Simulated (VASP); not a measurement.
# Sr8Cl15 (a cell with a defect) in VASP: electric field gradients with PBE0

Aim: the electric field gradients of Sr8Cl15 (a cell with a defect) with PBE0.

Program: VASP 6.6.1. These are calculated values, not measurements. Logs are shortened: lines on timing, memory, paths and dates and some standing lists are left out, and cuts for length are marked.

**1. The cell of the first run**

The cell holds a defect, 23 atoms: a = 9.954 Å, b = 9.954 Å, c = 9.954 Å, α = 60.00°, β = 60.00°, γ = 60.00°.

**2. Electric field gradients, PBE0, collinear spin**

POSCAR reads:

```
Sr8Cl15
1.0
    0.0000000000      7.0387726672      7.0387726672
    7.0387726672      0.0000000000      7.0387726672
    7.0387726672      7.0387726672      0.0000000000
Sr Cl
8 15
Direct
    0.0010311754     -0.0002044872      0.0009552657
    0.0011106364     -0.0003010763      0.4981471708
    0.0011382854      0.4970542665      0.0010048904
   -0.0013039572      0.4996854215      0.5009199037
    0.4986455759     -0.0003506617      0.0006353860
    0.5008619970     -0.0025924895      0.5007951217
    0.5009677647      0.4995680131     -0.0013770363
    0.5010941860      0.4997407201      0.5008486229
    0.1258110797      0.1233880887      0.1253049672
    0.3743998445      0.3741254320      0.8757623093
    0.1302586599      0.1297813410      0.6201839253
    0.3751334368      0.8747801258      0.3751609779
    0.1309979595      0.6187100985      0.1311744234
    0.3752870818      0.8743716767      0.8750583242
    0.1313362532      0.6186373985      0.6188175628
    0.8760000122      0.3737180784      0.3744180662
    0.6202252525      0.1295134360      0.1299793810
    0.8758115013      0.3740437629      0.8760105172
    0.6198549877      0.1297498043      0.6200600945
    0.8750259789      0.8748057009      0.3751200837
    0.6192015633      0.6188292440      0.1311120667
    0.8757963389      0.8733094044      0.8751902908
    0.6257222808      0.6234971302      0.6253868361
```

INCAR.step1 reads:

```
SYSTEM = Sr8Cl15
  PREC = Accurate
  ENCUT = 520
  ISMEAR = 0
  SIGMA = 0.01
  LREAL = Auto
  LASPH = .True.
  NELM = 150
  ALGO = Normal
  ISIF = 2
  LWAVE = .True.
  LCHARG = .False.
  ISPIN = 2
  MAGMOM = 0 0 0 0.02 0 0.02 0.02 0.02 0 0 0.01 0 0.01 0 0.01 0 0.01 0 0.01 0 0.01 0 0
  LORBIT = 11
  NUPDOWN = 1.0
  GGA = PE
  EDIFF = 1E-5
  NBANDS = 114
  LUSENCCL = .False.
```

INCAR.step2 reads:

```
SYSTEM = Sr8Cl15
  PREC = Accurate
  ENCUT = 520
  EDIFF = 1E-8
  ISMEAR = 0
  SIGMA = 0.01
  LREAL = Auto
  LASPH = .True.
  NELM = 150
  ALGO = Normal
  ISIF = 2
  LWAVE = .False.
  LCHARG = .False.
  ISPIN = 2
  MAGMOM = 0 0 0 0.02 0 0.02 0.02 0.02 0 0 0.01 0 0.01 0 0.01 0 0.01 0 0.01 0 0.01 0 0
  LORBIT = 11
  NUPDOWN = 1.0
  GGA = PE
  LHFCALC = .True.
  AEXX = 0.25
  PRECFOCK = Fast
  LEFG = .True.
  ISTART = 1
  NBANDS = 114
  LUSENCCL = .False.
```

KPOINTS reads:

```
Automatic mesh
0
Gamma
  1 1 1
  0 0 0
```

Potentials or basis: VASP PAW PBE potentials, release 64 (Sr_sv, Cl).

On the command line:

```console
$ cat potpaw_PBE.64/Sr_sv/POTCAR potpaw_PBE.64/Cl/POTCAR > POTCAR
$ cp INCAR.step1 INCAR
$ mpirun -np 1 vasp_std > vasp.out
$ cp INCAR.step2 INCAR
$ mpirun -np 1 vasp_std > vasp.out
```

OUTCAR:

```text
SYSTEM = Sr8Cl15
   PREC = Accurate
   ENCUT = 520
   EDIFF = 1E-8
   ISMEAR = 0
   LREAL = Auto
   LASPH = .True.
   NELM = 150
   ISIF = 2
   ISPIN = 2
   LORBIT = 11
   NUPDOWN = 1.0
   GGA = PE
   LHFCALC = .True.
   AEXX = 0.25
   PRECFOCK = Fast
   ISTART = 1

 ion  position               nearest neighbor table
   1  0.001  1.000  0.001-   9 3.03  20 3.04  18 3.04  14 3.04  22 3.07  11 3.10  17 3.10  13 3.10
                             2 4.95   3 4.95   5 4.95   7 4.98   4 4.98   6 4.98   6 4.98   4 4.98
   2  0.001  1.000  0.498-   9 3.03  20 3.04  16 3.04  12 3.04  22 3.06  15 3.10  19 3.10  11 3.10
                             1 4.95   3 4.95   5 4.95   4 4.98   6 4.98   8 4.98   8 4.98   6 4.98
   3  0.001  0.497  0.001-  10 3.03  18 3.03  16 3.03   9 3.04  22 3.06  13 3.10  21 3.10  15 3.11
                             2 4.95   1 4.95   5 4.95   7 4.98   8 4.98   4 4.98   4 4.98   8 4.98
   4  0.999  0.500  0.501-  15 3.00  13 3.01  11 3.01  23 3.03  18 3.05  20 3.05  16 3.05   8 4.95
                             7 4.95   6 4.96   2 4.98   1 4.98   3 4.98   3 4.98   1 4.98   2 4.98
   5  0.499  1.000  0.001-   9 3.03  14 3.04  10 3.04  12 3.04  22 3.07  19 3.09  17 3.10  21 3.10
                             1 4.95   3 4.95   2 4.95   6 4.98   7 4.98   8 4.98   8 4.98   7 4.98
   6  0.501  0.997  0.501-  19 3.01  11 3.01  17 3.01  23 3.04  12 3.04  20 3.04  14 3.04   8 4.95
                             4 4.96   7 4.96   5 4.98   2 4.98   1 4.98   1 4.98   2 4.98   5 4.98
   7  0.501  0.500  0.999-  13 3.01  21 3.01  17 3.01  23 3.03  14 3.05  18 3.05  10 3.05   8 4.95
                             4 4.95   6 4.96   3 4.98   1 4.98   5 4.98   5 4.98   1 4.98   3 4.98
   8  0.501  0.500  0.501-  21 3.01  15 3.01  19 3.01  23 3.03  16 3.05  10 3.05  12 3.05   6 4.95
                             4 4.95   7 4.95   5 4.98   3 4.98   2 4.98   2 4.98   3 4.98   5 4.98
   9  0.126  0.123  0.125-   1 3.03   5 3.03   2 3.03   3 3.04
  10  0.374  0.374  0.876-   3 3.03   5 3.04   7 3.05   8 3.05
  11  0.130  0.130  0.620-   4 3.01   6 3.01   1 3.10   2 3.10
  12  0.375  0.875  0.375-   6 3.04   2 3.04   5 3.04   8 3.05
  13  0.131  0.619  0.131-   4 3.01   7 3.01   1 3.10   3 3.10
  14  0.375  0.874  0.875-   5 3.04   1 3.04   6 3.04   7 3.05
  15  0.131  0.619  0.619-   4 3.00   8 3.01   2 3.10   3 3.11
  16  0.876  0.374  0.374-   3 3.03   2 3.04   8 3.05   4 3.05
  17  0.620  0.130  0.130-   7 3.01   6 3.01   5 3.10   1 3.10
  18  0.876  0.374  0.876-   3 3.03   1 3.04   7 3.05   4 3.05
  19  0.620  0.130  0.620-   8 3.01   6 3.01   5 3.09   2 3.10
  20  0.875  0.875  0.375-   2 3.04   1 3.04   6 3.04   4 3.05
  21  0.619  0.619  0.131-   8 3.01   7 3.01   5 3.10   3 3.10
  22  0.876  0.873  0.875-   3 3.06   2 3.06   5 3.07   1 3.07
  23  0.626  0.623  0.625-   8 3.03   4 3.03   7 3.03   6 3.04

  LATTYP: Found a face centered cubic cell.
 ALAT       =    14.0775453344

  Lattice vectors:

 A1 = (   0.0000000000,   7.0387726672,   7.0387726672)
[... 470 lines left out ...]
      7.04078      3.51433     10.54616         0.002953      0.001439     -0.001273
     10.54551      7.05044     10.54598         0.014872     -0.014632      0.015432
[... 15 lines left out ...]
     12.30729     12.32480     12.31156         0.002600     -0.000064      0.002242
      8.79061      8.80627      8.79297         0.001303     -0.001579      0.001432
 -----------------------------------------------------------------------------------
    total drift:                               -0.003187      0.003956     -0.003896

  FREE ENERGIE OF THE ION-ELECTRON SYSTEM (eV)
  ---------------------------------------------------
  free  energy   TOTEN  =      -117.9120997802 eV

  energy  without entropy=     -117.9120997802  energy(sigma->0) =     -117.91209978

 Electric field gradients (V/A^2)
---------------------------------------------------------------------
 ion       V_xx      V_yy      V_zz      V_xy      V_xz      V_yz
---------------------------------------------------------------------
   1      -0.030     0.041    -0.011    -0.798    -0.506    -0.742
   2       0.034    -0.011    -0.023    -0.791     0.791     0.838
   3       0.036    -0.020    -0.015     0.834    -0.918     0.555
   4       0.080     0.025    -0.106   -11.418   -11.295    11.144
   5      -0.038    -0.006     0.044     0.631     0.791    -0.891
   6      -0.040     0.003     0.037   -11.545    11.427   -11.757
[... 15 lines left out ...]
  22      -0.035     0.078    -0.044    -0.064     0.069    -0.124
  23      -0.043     0.065    -0.023     0.023    -0.047     0.038
---------------------------------------------------------------------

 Electric field gradients after diagonalization (V/A^2)
 (convention: |V_zz| > |V_xx| > |V_yy|)
----------------------------------------------------------------------
 ion       V_xx      V_yy      V_zz     asymmetry (V_yy - V_xx)/ V_zz
----------------------------------------------------------------------
   1       0.884     0.485    -1.369       0.292
   2       0.821     0.793    -1.614       0.018
   3       1.012     0.533    -1.545       0.310
   4     -11.393   -11.179    22.572       0.009
   5       0.948     0.596    -1.544       0.227
   6     -11.755   -11.398    23.153       0.015
[... 15 lines left out ...]
  22      -0.130    -0.062     0.192       0.354
  23       0.080     0.012    -0.092       0.739
----------------------------------------------------------------------

           NMR quadrupolar parameters

 Cq : quadrupolar parameter    Cq=e*Q*V_zz/h
 eta: asymmetry parameters     (V_yy - V_xx)/ V_zz
 Q  : nuclear electric quadrupole moment in mb (millibarn)
----------------------------------------------------------------------
 ion       Cq(MHz)       eta       Q (mb)
----------------------------------------------------------------------
   1      -0.003       0.292       1.000
   2      -0.004       0.018       1.000
   3      -0.004       0.310       1.000
   4       0.055       0.009       1.000
   5      -0.004       0.227       1.000
   6       0.056       0.015       1.000
[... 15 lines left out ...]
  22       0.000       0.354       1.000
  23      -0.000       0.739       1.000
----------------------------------------------------------------------

 total charge

# of ion       s       p       d       tot
------------------------------------------
    1        1.995   5.823   0.117   7.935
    2        1.995   5.823   0.117   7.935
    3        1.995   5.823   0.117   7.935
    4        1.998   5.822   0.126   7.946
    5        1.995   5.823   0.117   7.935
    6        1.998   5.822   0.126   7.946
[... 15 lines left out ...]
   22        1.587   3.591   0.000   5.177
   23        1.589   3.595   0.000   5.184
--------------------------------------------------
tot         39.759 100.526   0.973 141.259

 magnetization (x)

# of ion       s       p       d       tot
------------------------------------------
    1        0.002   0.000   0.000   0.002
    2        0.002   0.000   0.000   0.002
    3        0.002   0.000   0.000   0.002
    4        0.006   0.003   0.013   0.021
    5        0.002   0.000   0.000   0.002
    6        0.006   0.003   0.013   0.022
[... 15 lines left out ...]
   22        0.004  -0.002   0.000   0.002
   23        0.004  -0.003   0.000   0.001
--------------------------------------------------
tot          0.070   0.024   0.053   0.147
```

OUTCAR.step1:

```text
SYSTEM = Sr8Cl15
   PREC = Accurate
   ENCUT = 520
   ISMEAR = 0
   LREAL = Auto
   LASPH = .True.
   NELM = 150
   ISIF = 2
   ISPIN = 2
   LORBIT = 11
[... 560 lines left out ...]
--------------------------------------------------
tot         39.886  99.825   1.121 140.833

 magnetization (x)

# of ion       s       p       d       tot
------------------------------------------
    1        0.003  -0.000   0.000   0.003
    2        0.003  -0.000   0.000   0.003
    3        0.003  -0.000   0.000   0.003
    4        0.006   0.002   0.015   0.023
    5        0.003  -0.000   0.000   0.003
    6        0.007   0.002   0.015   0.024
[... 15 lines left out ...]
   22        0.004  -0.002   0.000   0.002
   23        0.005  -0.003   0.000   0.002
--------------------------------------------------
tot          0.080   0.020   0.059   0.159
```

OSZICAR.step1:

```text
N       E                     dE             d eps       ncg     rms          rms(c)
DAV:   1     0.143916630887E+04    0.14392E+04   -0.84970E+04   456   0.144E+03
DAV:   2     0.536798664789E+02   -0.13855E+04   -0.13486E+04   580   0.314E+02
DAV:   3    -0.917161484310E+02   -0.14540E+03   -0.14473E+03   560   0.927E+01
DAV:   4    -0.978354689099E+02   -0.61193E+01   -0.61039E+01   736   0.206E+01
DAV:   5    -0.983077737151E+02   -0.47230E+00   -0.47225E+00   704   0.341E+00    0.344E+01
DAV:   6    -0.959505555163E+02    0.23572E+01   -0.65454E+00   536   0.549E+00    0.228E+01
DAV:   7    -0.959392846152E+02    0.11271E-01   -0.31042E+00   624   0.404E+00    0.105E+01
DAV:   8    -0.960250325942E+02   -0.85748E-01   -0.20720E-01   624   0.130E+00    0.220E+00
DAV:   9    -0.960659593432E+02   -0.40927E-01   -0.14685E-01   528   0.770E-01    0.688E-01
DAV:  10    -0.960744677345E+02   -0.85084E-02   -0.10281E-02   568   0.256E-01    0.348E-01
DAV:  11    -0.960814966026E+02   -0.70289E-02   -0.25092E-03   552   0.121E-01    0.134E-01
DAV:  12    -0.960834315769E+02   -0.19350E-02   -0.33844E-03   512   0.120E-01    0.633E-02
DAV:  13    -0.960838251523E+02   -0.39358E-03   -0.34127E-04   536   0.386E-02    0.402E-02
DAV:  14    -0.960839573599E+02   -0.13221E-03   -0.13301E-04   440   0.240E-02    0.163E-02
DAV:  15    -0.960839895404E+02   -0.32180E-04   -0.56548E-05   432   0.156E-02    0.810E-03
DAV:  16    -0.960839920650E+02   -0.25247E-05   -0.66868E-06   360   0.630E-03
   1 F= -.96083992E+02 E0= -.96083992E+02  d E =-.412872E-31  mag=     1.0000
```

It took 4.6 min on 1 × NVIDIA H100 80GB with 1 thread of AMD EPYC 7R13 (Zen 3), shared host; peak memory 1.9 GiB.

Results:

```yaml
Free_energy: -117.9121 eV
Pressure: -0.7 GPa
Largest_force: 0.045 eV/Å
Net_moment: 1.00 μB per cell
Site_moments: Sr +0.00, +0.02 (each value once); Cl +0.00, +0.01 (each value once) μB
Largest_electric_field_gradient_by_atom: Sr -1.4, -1.6, -1.5, +22.6, +23.2, +22.7 (each value once); Cl -0.1, -3.7, +12.1, -3.6, -3.5, +12.2, +0.2 (each value once) V/Å²
Valence_electrons_inside_the_program's_atomic_spheres: Sr 7.93, 7.95 (each value once); Cl 5.19, 5.18 (each value once)
```

Forces on the atoms (eV/Å):
```
Sr  -0.003 -0.002 -0.002
Sr   0.003  0.002 -0.001
Sr  -0.001 -0.002 -0.001
Sr  -0.014  0.011  0.010
Sr   0.003  0.001 -0.001
Sr   0.015 -0.015  0.015
Sr   0.012  0.013 -0.013
Sr  -0.013 -0.013 -0.014
Cl   0.002 -0.002  0.002
Cl  -0.002  0.002 -0.001
Cl  -0.002  0.000 -0.040
Cl  -0.003 -0.002 -0.002
Cl   0.000 -0.044  0.000
Cl   0.003  0.001 -0.001
Cl   0.044  0.002 -0.001
Cl   0.000  0.000  0.000
Cl  -0.039  0.002 -0.001
Cl  -0.002  0.000 -0.001
Cl  -0.001  0.041  0.001
Cl  -0.002  0.002  0.003
Cl  -0.001  0.001  0.044
Cl   0.003  0.000  0.002
Cl   0.001 -0.002  0.001
```

Electric field gradients, principal values (V/Å²):
```csv
atom,least,middle,greatest (by size)
1 Sr,0.485,0.884,-1.369
2 Sr,0.793,0.821,-1.614
3 Sr,0.533,1.012,-1.545
4 Sr,-11.179,-11.393,22.572
5 Sr,0.596,0.948,-1.544
6 Sr,-11.398,-11.755,23.153
7 Sr,-11.330,-11.396,22.726
8 Sr,-11.165,-11.408,22.573
9 Cl,0.039,0.110,-0.149
10 Cl,0.839,2.832,-3.672
11 Cl,-5.304,-6.818,12.122
12 Cl,0.893,2.689,-3.582
13 Cl,-5.194,-6.953,12.147
14 Cl,0.813,2.686,-3.500
15 Cl,-5.072,-6.993,12.065
16 Cl,0.918,2.814,-3.732
17 Cl,-5.379,-6.815,12.194
18 Cl,0.840,2.806,-3.647
19 Cl,-5.282,-6.856,12.138
20 Cl,0.882,2.675,-3.557
21 Cl,-5.153,-6.991,12.145
22 Cl,-0.062,-0.130,0.192
23 Cl,0.012,0.080,-0.092
```

Caveat: the k points lie up to 0.77 Å⁻¹ apart; without QUAD_EFG the Cq values of the log hold for a quadrupole moment of 1 mb, not for the nuclei; the PAW data sets were made with another functional, which shifts forces and pressure a little; the total moment is fixed, so each spin has its own Fermi level and the state may be an excited one.
